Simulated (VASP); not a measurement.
# LaMg2Si2 (P4/mmm) in VASP: notebook

LaMg2Si2 is run at these levels: r2SCAN; tasks: single point.

Program: VASP 6.6.1. These are calculated values, not measurements. Logs are shortened: lines on timing, memory, paths and dates and some standing lists are left out, and cuts for length are marked.

### 1 The cell of the first run

It takes space group P4/mmm (No. 123, tetragonal). The conventional cell has a = 4.318 Å, b = 4.318 Å, c = 5.822 Å, α = 90.00°, β = 90.00°, γ = 90.00°. La (site symmetry 4/mmm) has 8 Si at 3.27 Å and 8 Mg at 3.62 Å and 4 La at 4.32 Å within 4.4 Å. Within 3.7 Å of Mg (site symmetry mmm) lie 4 Si at 2.78 Å and 4 Mg at 3.05 Å and 4 La at 3.62 Å. Within 3.1 Å of Si (site symmetry 4mm) lie 1 Si at 2.31 Å and 4 Mg at 2.78 Å.

### 2 Single point, r2SCAN

Contents of POSCAR:

```
LaMg2Si2
1.0
    4.3183515444      0.0000000000      0.0000000000
    0.0000000000      4.3183515444      0.0000000000
    0.0000000000      0.0000000000      5.8220105008
La Mg Si
1 2 2
Direct
    0.0000000000      0.0000000000      0.0000000000
    0.0000000000      0.5000000000      0.5000000000
    0.5000000000      0.0000000000      0.5000000000
    0.5000000000      0.5000000000      0.1986258530
    0.5000000000      0.5000000000      0.8013741470
```

Contents of INCAR.step1:

```
PREC = Accurate
ENCUT = 520
ISMEAR = 0
SIGMA = 0.05
LREAL = F
LASPH = T
NELM = 80
NBANDS = 20
GGA = PE
ALGO = Normal
EDIFF = 1E-4
LWAVE = T
LCHARG = F
```

Contents of INCAR.step2:

```
PREC = Accurate
ENCUT = 520
EDIFF = 1E-6
ISMEAR = 0
SIGMA = 0.05
LREAL = F
LASPH = T
NELM = 80
ALGO = Normal
ISIF = 2
LWAVE = F
LCHARG = T
METAGGA = R2SCAN
LMIXTAU = T
LELF = T
LVHAR = T
NBANDS = 20
ISTART = 1
```

Contents of KPOINTS:

```
regular mesh
0
Gamma
  8 8 6
```

Potentials or basis: VASP PAW PBE potentials, release 64 (La, Mg, Si).

Launch:

```console
$ cat potpaw_PBE.64/La/POTCAR potpaw_PBE.64/Mg/POTCAR potpaw_PBE.64/Si/POTCAR > POTCAR
$ cp INCAR.step1 INCAR
$ mpirun -np 1 vasp_std > vasp.out
$ cp INCAR.step2 INCAR
$ mpirun -np 1 vasp_std > vasp.out
```

OUTCAR:

```text
PREC = Accurate
   ENCUT = 520
   EDIFF = 1E-6
   ISMEAR = 0
   LREAL = F
   LASPH = T
   NELM = 80
   ISIF = 2
   METAGGA = R2SCAN
   ISTART = 1

 ion  position               nearest neighbor table
   1  0.000  0.000  0.000-   4 3.27   5 3.27   4 3.27   5 3.27   4 3.27   5 3.27   4 3.27   5 3.27
                             3 3.62   2 3.62   3 3.62   2 3.62   3 3.62   3 3.62   2 3.62   2 3.62
   2  0.000  0.500  0.500-   4 2.78   5 2.78   4 2.78   5 2.78   3 3.05   3 3.05   3 3.05   3 3.05
                             1 3.62   1 3.62   1 3.62   1 3.62
   3  0.500  0.000  0.500-   4 2.78   5 2.78   4 2.78   5 2.78   2 3.05   2 3.05   2 3.05   2 3.05
                             1 3.62   1 3.62   1 3.62   1 3.62
   4  0.500  0.500  0.199-   5 2.31   3 2.78   2 2.78   3 2.78   2 2.78   1 3.27   1 3.27   1 3.27
                             1 3.27
   5  0.500  0.500  0.801-   4 2.31   3 2.78   2 2.78   3 2.78   2 2.78   1 3.27   1 3.27   1 3.27
                             1 3.27

  LATTYP: Found a simple tetragonal cell.
 ALAT       =     4.3183515444
 C/A-ratio  =     1.3482020722

  Lattice vectors:

 A1 = (   4.3183515444,   0.0000000000,   0.0000000000)
 A2 = (   0.0000000000,   4.3183515444,   0.0000000000)
 A3 = (   0.0000000000,   0.0000000000,   5.8220105008)

Analysis of symmetry for initial positions (statically):
=====================================================================
 Subroutine PRICEL returns:
 Original cell was already a primitive cell.

 Routine SETGRP: Setting up the symmetry group for a
 simple tetragonal supercell.

 Subroutine GETGRP returns: Found 16 space group operations
 (whereof 16 operations were pure point group operations)
 out of a pool of 16 trial point group operations.

The static configuration has the point symmetry D_4h.

Analysis of symmetry for dynamics (positions and initial velocities):
=====================================================================
 Subroutine PRICEL returns:
 Original cell was already a primitive cell.

 Routine SETGRP: Setting up the symmetry group for a
 simple tetragonal supercell.

 Subroutine GETGRP returns: Found 16 space group operations
 (whereof 16 operations were pure point group operations)
 out of a pool of 16 trial point group operations.

The dynamic configuration has the point symmetry D_4h.

 Subroutine INISYM returns: Found 16 space group operations
 (whereof 16 operations are pure point group operations),
 and found     1 'primitive' translations

----------------------------------------------------------------------------------------

                                     Primitive cell

  volume of cell :     108.5698

  direct lattice vectors                    reciprocal lattice vectors
     4.318351544  0.000000000  0.000000000     0.231569846  0.000000000  0.000000000
     0.000000000  4.318351544  0.000000000     0.000000000  0.231569846  0.000000000
     0.000000000  0.000000000  5.822010501     0.000000000  0.000000000  0.171761971

  length of vectors
     4.318351544  4.318351544  5.822010501     0.231569846  0.231569846  0.171761971

  position of ions in fractional coordinates (direct lattice)
     0.000000000  0.000000000  0.000000000
     0.000000000  0.500000000  0.500000000
     0.500000000  0.000000000  0.500000000
     0.500000000  0.500000000  0.198625853
     0.500000000  0.500000000  0.801374147

  ion indices of the primitive-cell ions
   primitive index   ion index
                 1           1
                 2           2
                 3           3
                 4           4
                 5           5

----------------------------------------------------------------------------------------

 KPOINTS: regular mesh

Automatic generation of k-mesh.
 Grid dimensions read from file:
 generate k-points for:    8    8    6

 Generating k-lattice:

  Cartesian coordinates                     Fractional coordinates (reciprocal lattice)
     0.028946231  0.000000000  0.000000000     0.125000000  0.000000000  0.000000000
     0.000000000  0.028946231  0.000000000     0.000000000  0.125000000  0.000000000
     0.000000000  0.000000000  0.028626995     0.000000000  0.000000000  0.166666667

  Length of vectors
     0.028946231  0.028946231  0.028626995

  Shift w.r.t. Gamma in fractional coordinates (k-lattice)
     0.000000000  0.000000000  0.000000000

 Subroutine IBZKPT returns following result:
 ===========================================

 Found     60 irreducible k-points:

 Following reciprocal coordinates:
            Coordinates               Weight
  0.000000  0.000000  0.000000      1.000000
  0.125000  0.000000  0.000000      4.000000
  0.250000  0.000000  0.000000      4.000000
  0.375000  0.000000  0.000000      4.000000
  0.500000  0.000000  0.000000      2.000000
  0.125000  0.125000  0.000000      4.000000
[... 16 lines left out ...]
  0.375000  0.125000  0.166667     16.000000
  0.500000  0.125000  0.166667      8.000000
 [... further k-points ...]
   k-points           NKPTS =     60   k-points in BZ     NKDIM =     60   number of bands    NBANDS=     20
   number of dos      NEDOS =    301   number of ions     NIONS =      5
   total plane-waves  NPLWV =  49152
   dimension x,y,z NGX =    32 NGY =   32 NGZ =   48
   dimension x,y,z NGXF=    64 NGYF=   64 NGZF=   96
   ions per type =               1   2   2
   NGX,Y,Z   is equivalent  to a cutoff of  12.32, 12.32, 13.71 a.u.
   NGXF,Y,Z  is equivalent  to a cutoff of  24.64, 24.64, 27.41 a.u.
 SYSTEM =  unknown system
   PREC   = accura    normal or accurate (medium, high low for compatibility)
   ISTART =      1    job   : 0-new  1-cont  2-samecut
   ICHARG =      0    charge: 1-file 2-atom 10-const
   ISPIN  =      1    spin polarized calculation?
   LNONCOLLINEAR =      F non collinear calculations
   LSORBIT =      F    spin-orbit coupling
   LASPH  =      T    aspherical Exc in radial PAW
   ENCUT  =  520.0 eV  38.22 Ry    6.18 a.u.   8.03  8.03 10.83*2*pi/ulx,y,z
   NELM   =     80;   NELMIN=  2; NELMDL=  0     # of ELM steps
   EDIFF  = 0.1E-05   stopping-criterion for ELM
   LREAL  =      F    real-space projection
   EDIFFG = 0.1E-04   stopping-criterion for IOM
   NSW    =      0    number of steps for IOM
   IBRION =     -1    ionic relax: 0-MD 1-quasi-New 2-CG
   NFREE  =      0    steps in history (QN), initial steepest desc. (CG)
   ISIF   =      2    stress and relaxation
   ISYM   =      2    0-nonsym 1-usesym 2-fastsym
   POTIM  = 0.5000    time-step for ionic-motion
   TEBEG  =    0.0;   TEEND  =   0.0 temperature during run
   PSTRESS=    0.0 pullay stress
   NELECT =      23.0000    total number of electrons
   NUPDOWN=      -1.0000    fix difference up-down
   EMIN   =  10.00;   EMAX   =-10.00  energy-range for DOS
   EFERMI =   0.00;   METHOD = LEGACY
   ISMEAR =     0;   SIGMA  =   0.05  broadening in eV -4-tet -1-fermi 0-gaus
   EFERMI_NEDOS =   21; number of points for ismear=-14 and -15
   IALGO  =     38    algorithm
   IMIX   =      4    mixing-type and parameters
     AMIX     =   0.40;   BMIX     =  1.00
     AMIX_MAG =   1.60;   BMIX_MAG =  1.00
  volume/ion in A,a.u.               =      21.71       146.53
  Fermi-wavevector in a.u.,A,eV,Ry     =   0.975921  1.844222 12.958473  0.952421
  Thomas-Fermi vector in A             =   2.106498
   LORBIT       =      0    0 simple, 1 ext, 2 COOP (PROOUT), +10 PAW based schemes
   METAGGA = R2SCAN    functional components
   LHFCALC =     F    Hartree Fock is set to
   AEXX    =    0.0000 exact exchange contribution
   IVDW    =     0    specifies the selected vdW correction
   LEPSILON=     F    determine dielectric tensor
   LRPA    =     F    only Hartree local field effects (RPA)
 non-spin polarized calculation
 Gauss-broadening in eV      SIGMA  =   0.05
  energy-cutoff  :      520.00
  volume of cell :      108.57
 maximum number of plane-waves:      2960
   NGX = 17   NGY = 17   NGZ = 21

 number of electron      23.0000001 magnetization

 Free energy of the ion-electron system (eV)
  ---------------------------------------------------
  ext. energy  EPLUGINS =         0.00000000
  ---------------------------------------------------
  free energy    TOTEN  =       -58.24026512 eV

  energy without entropy =      -58.23776862  energy(sigma->0) =      -58.23901687

 E-fermi :   6.3270     XC(G=0): -10.2123

 val. band max:        6.3234079115   @ k =   0.1250   0.0000   0.0000
 cond. band min:       6.3353637806   @ k =   0.1250   0.0000   0.5000
 fundamental gap:      0.0119558692
 Fermi energy:         6.3269886518

 k-point     1 :       0.0000    0.0000    0.0000
  band No.  band energies     occupation
      1     -27.5479      2.00000
      2     -10.9225      2.00000
      3     -10.7823      2.00000
      4     -10.7823      2.00000
      5      -4.0668      2.00000
      6       0.2478      2.00000
[... 12 lines left out ...]
     19       8.7280      0.00000
     20       9.0302      0.00000

 k-point     2 :       0.1250    0.0000    0.0000
  band No.  band energies     occupation
      1     -27.5458      2.00000
      2     -10.9160      2.00000
      3     -10.8342      2.00000
      4     -10.7765      2.00000
      5      -3.9390      2.00000
      6       0.2474      2.00000
[... 12 lines left out ...]
     19       8.7716      0.00000
     20       9.0617      0.00000

 k-point     3 :       0.2500    0.0000    0.0000
  band No.  band energies     occupation
      1     -27.5407      2.00000
      2     -10.9550      2.00000
      3     -10.9000      2.00000
      4     -10.7626      2.00000
      5      -3.6062      2.00000
      6       0.2435      2.00000
[... 12 lines left out ...]
     19       8.8404      0.00000
     20       9.2025      0.00000

 k-point     4 :       0.3750    0.0000    0.0000
  band No.  band energies     occupation
      1     -27.5356      2.00000
      2     -11.0703      2.00000
      3     -10.8840      2.00000
      4     -10.7485      2.00000
      5      -3.2193      2.00000
      6       0.2354      2.00000
[... 429 lines left out ...]
 k-point    23 :       0.3750    0.1250    0.1667
  band No.  band energies     occupation
      1     -27.5336      2.00000
      2     -11.0551      2.00000
      3     -10.8830      2.00000
      4     -10.7898      2.00000
      5      -3.1236      2.00000
      6      -0.4022      2.00000
[... 12 lines left out ...]
     19       8.8435      0.00000
     20       8.9700      0.00000

 k-point    24 :       0.5000    0.1250    0.1667
  band No.  band energies     occupation
      1     -27.5315      2.00000
      2     -11.0997      2.00000
      3     -10.8763      2.00000
      4     -10.7827      2.00000
      5      -2.9790      2.00000
      6      -0.3468      2.00000
[... 12 lines left out ...]
     19       8.8732      0.00000
     20       8.8967      0.00000

 [... further k-points ...]
[... 5 lines left out ...]
  --------------------------------------------------------------------------------------
  -------------------------------------------------------------------------------------
  Total       -0.1716004     -0.1716004     -0.1938383      0.0000000      0.0000000      0.0000000
  in kB       -2.5323280     -2.5323280     -2.8604951      0.0000000      0.0000000      0.0000000
  external PRESSURE =      -2.6417170 kB  Pullay stress =       0.0000000 kB

 VOLUME and BASIS-vectors are now :
 -----------------------------------------------------------------------------
  energy-cutoff  :      520.00
  volume of cell :      108.57
      direct lattice vectors                 reciprocal lattice vectors
     4.318351544  0.000000000  0.000000000     0.231569846  0.000000000  0.000000000
     0.000000000  4.318351544  0.000000000     0.000000000  0.231569846  0.000000000
     0.000000000  0.000000000  5.822010501     0.000000000  0.000000000  0.171761971

 POSITION                                       TOTAL-FORCE (eV/Angst)
 -----------------------------------------------------------------------------------
      0.00000      0.00000      0.00000        -0.000000     -0.000000      0.000000
      0.00000      2.15918      2.91101        -0.000000     -0.000000      0.000000
      2.15918      0.00000      2.91101        -0.000000     -0.000000      0.000000
      2.15918      2.15918      1.15640         0.000000      0.000000      0.005543
      2.15918      2.15918      4.66561        -0.000000      0.000000     -0.005543
 -----------------------------------------------------------------------------------
    total drift:                               -0.000000     -0.000000      0.000000

  FREE ENERGIE OF THE ION-ELECTRON SYSTEM (eV)
  ---------------------------------------------------
  free  energy   TOTEN  =       -58.2402651180 eV

  energy  without entropy=      -58.2377686151  energy(sigma->0) =      -58.23901687
```

Run time: 7.2 min. Hardware: 1 thread of Oxide Virtual Turin-like, shared host; peak memory 0.3 GiB.

What came out:

```
Free energy            : -58.2403 eV
Pressure               : -0.3 GPa
Largest force          : 0.006 eV/Å
Band gap on the k mesh : zero (an odd number of electrons rules out a gap without spin polarisation)
```

Forces on the atoms (eV/Å):
```
La   0.000  0.000  0.000
Mg   0.000  0.000  0.000
Mg   0.000  0.000  0.000
Si   0.000  0.000  0.006
Si   0.000  0.000 -0.006
```

Caveat: the PAW data sets were made with another functional, which shifts forces and pressure a little; spin-orbit coupling is left out, which moves the levels of the heavy elements.

### 3 Single point, r2SCAN

Contents of POSCAR:

```
LaMg2Si2
1.0
    4.3183515444      4.3183515444      5.8220105008
    4.3183515444     -4.3183515444     -5.8220105008
   -4.3183515444      4.3183515444     -5.8220105008
La Mg Si
4 8 8
Direct
    0.0000000000      0.0000000000      0.0000000000
    0.0000000000      0.5000000000      0.5000000000
    0.5000000000      0.5000000000      0.0000000000
    0.5000000000      0.0000000000      0.5000000000
    0.2500000000      0.2500000000      0.5000000000
    0.2500000000      0.7500000000      0.0000000000
    0.7500000000      0.7500000000      0.5000000000
    0.7500000000      0.2500000000      0.0000000000
    0.7500000000      0.5000000000      0.7500000000
    0.7500000000      0.0000000000      0.2500000000
    0.2500000000      0.0000000000      0.7500000000
    0.2500000000      0.5000000000      0.2500000000
    0.5000000000      0.6506870735      0.6506870735
    0.5000000000      0.1506870735      0.1506870735
    0.0000000000      0.1506870735      0.6506870735
    0.0000000000      0.6506870735      0.1506870735
    0.5000000000      0.3493129265      0.3493129265
    0.5000000000      0.8493129265      0.8493129265
    0.0000000000      0.8493129265      0.3493129265
    0.0000000000      0.3493129265      0.8493129265
```

Contents of INCAR.step1:

```
PREC = Accurate
ENCUT = 520
ISMEAR = 0
SIGMA = 0.05
LREAL = Auto
LASPH = T
NELM = 60
NBANDS = 62
GGA = PE
ALGO = Normal
EDIFF = 1E-4
LWAVE = T
LCHARG = F
```

Contents of INCAR.step2:

```
PREC = Accurate
ENCUT = 520
EDIFF = 1E-6
ISMEAR = 0
SIGMA = 0.05
LREAL = Auto
LASPH = T
NELM = 60
ALGO = Normal
ISIF = 2
LWAVE = F
LCHARG = F
METAGGA = R2SCAN
LMIXTAU = T
NBANDS = 62
ISTART = 1
```

Contents of KPOINTS:

```
Automatic mesh
0
Gamma
  4 4 4
  0.5 0.5 0.5
```

Potentials or basis: VASP PAW PBE potentials, release 64 (La, Mg, Si).

Launch:

```console
$ cat potpaw_PBE.64/La/POTCAR potpaw_PBE.64/Mg/POTCAR potpaw_PBE.64/Si/POTCAR > POTCAR
$ cp INCAR.step1 INCAR
$ mpirun -np 1 vasp_std > vasp.out
$ cp INCAR.step2 INCAR
$ mpirun -np 1 vasp_std > vasp.out
```

Wall time 58 min (1 thread of Oxide Virtual Turin-like, shared host); peak memory 0.72 GiB.

Results (log left out):

| Quantity | Value |
| --- | --- |
| Free energy | -232.9655 eV |
| Pressure | -0.3 GPa |
| Largest force | 0.027 eV/Å |
| Band gap on the k mesh | zero (bands 46 and 47 overlap by 0.31 eV) |

Forces on the atoms (eV/Å):
```
La   0.000  0.000  0.000
La   0.000  0.000  0.000
La   0.000  0.000  0.000
La   0.000  0.000  0.000
Mg   0.000  0.000  0.000
Mg   0.000  0.000  0.000
Mg   0.000  0.000  0.000
Mg   0.000  0.000  0.000
Mg   0.000  0.000  0.000
Mg   0.000  0.000  0.000
Mg   0.000  0.000  0.000
Mg   0.000  0.000  0.000
Si   0.000  0.000  0.027
Si   0.000  0.000  0.027
Si   0.000  0.000  0.027
Si   0.000  0.000  0.027
Si   0.000  0.000 -0.027
Si   0.000  0.000 -0.027
Si   0.000  0.000 -0.027
Si   0.000  0.000 -0.027
```

Levels at points of the mesh, in eV from the Fermi level:
| k point | band 42 | band 43 | band 44 | band 45 | band 46 | band 47 | band 48 | band 49 | band 50 | band 51 |
| --- | --- | --- | --- | --- | --- | --- | --- | --- | --- | --- |
| (0.12, 0.12, 0.12) | -1.25 | -1.25 | -0.84 | -0.50 | 0.25 | 0.29 | 0.50 | 0.50 | 1.08 | 1.08 |

Caveat: the PAW data sets were made with another functional, which shifts forces and pressure a little; spin-orbit coupling is left out, which moves the levels of the heavy elements.
